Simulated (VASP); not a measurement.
# KCdF3: single point with PBEsol

Crystal: KCdF3.

```xyz
5
Lattice="4.3821 0.0000 0.0000 0.0000 4.3821 0.0000 0.0000 0.0000 4.3821" Properties=species:S:1:pos:R:3 pbc="T T T"
K     0.0000    0.0000    0.0000
Cd    2.1910    2.1910    2.1910
F     0.0000    2.1910    2.1910
F     2.1910    0.0000    2.1910
F     2.1910    2.1910    0.0000
```

The cell comes from a database or a generator and needn't be the stable form of this composition.

```yaml
Program: VASP 6.6.1
Task: single point
Functional: PBEsol
Potentials_or_basis: VASP PAW PBE potentials, release 64 (K_sv, Cd, F)
Cutoff: 520 eV
k_mesh: 3 × 3 × 3
Occupations: gaussian, width 0.01 eV
Spin: no spin polarisation
```

```
Pressure               : 0.7 GPa
Band gap on the k mesh : 3.52 eV, indirect (least direct gap 4.71 eV)
```

Levels at points of the mesh, in eV from the valence-band top:
```
           k point  band 18  band 19  band 20  band 21  band 22  band 23  band 24  band 25
(0.00, 0.00, 0.00)    -1.26    -1.20    -1.20    -1.20     3.52     8.76     8.76     9.13
```

Wall time 13 s on 1 thread of Intel(R) Xeon(R) Platinum 8259CL CPU @ 2.50GHz (Skylake/Cascade Lake), with other jobs on the host, peak memory 0.2 GiB.

Caveat: the k mesh is coarse (spacing up to 0.48 Å⁻¹), so the values aren't converged; the PAW data sets were made with another functional, which shifts forces and pressure a little; an odd mesh through Γ misses points on the zone boundary, where band edges often lie. Expect the measured gap to be larger: semilocal functionals such as PBEsol lack the derivative discontinuity.
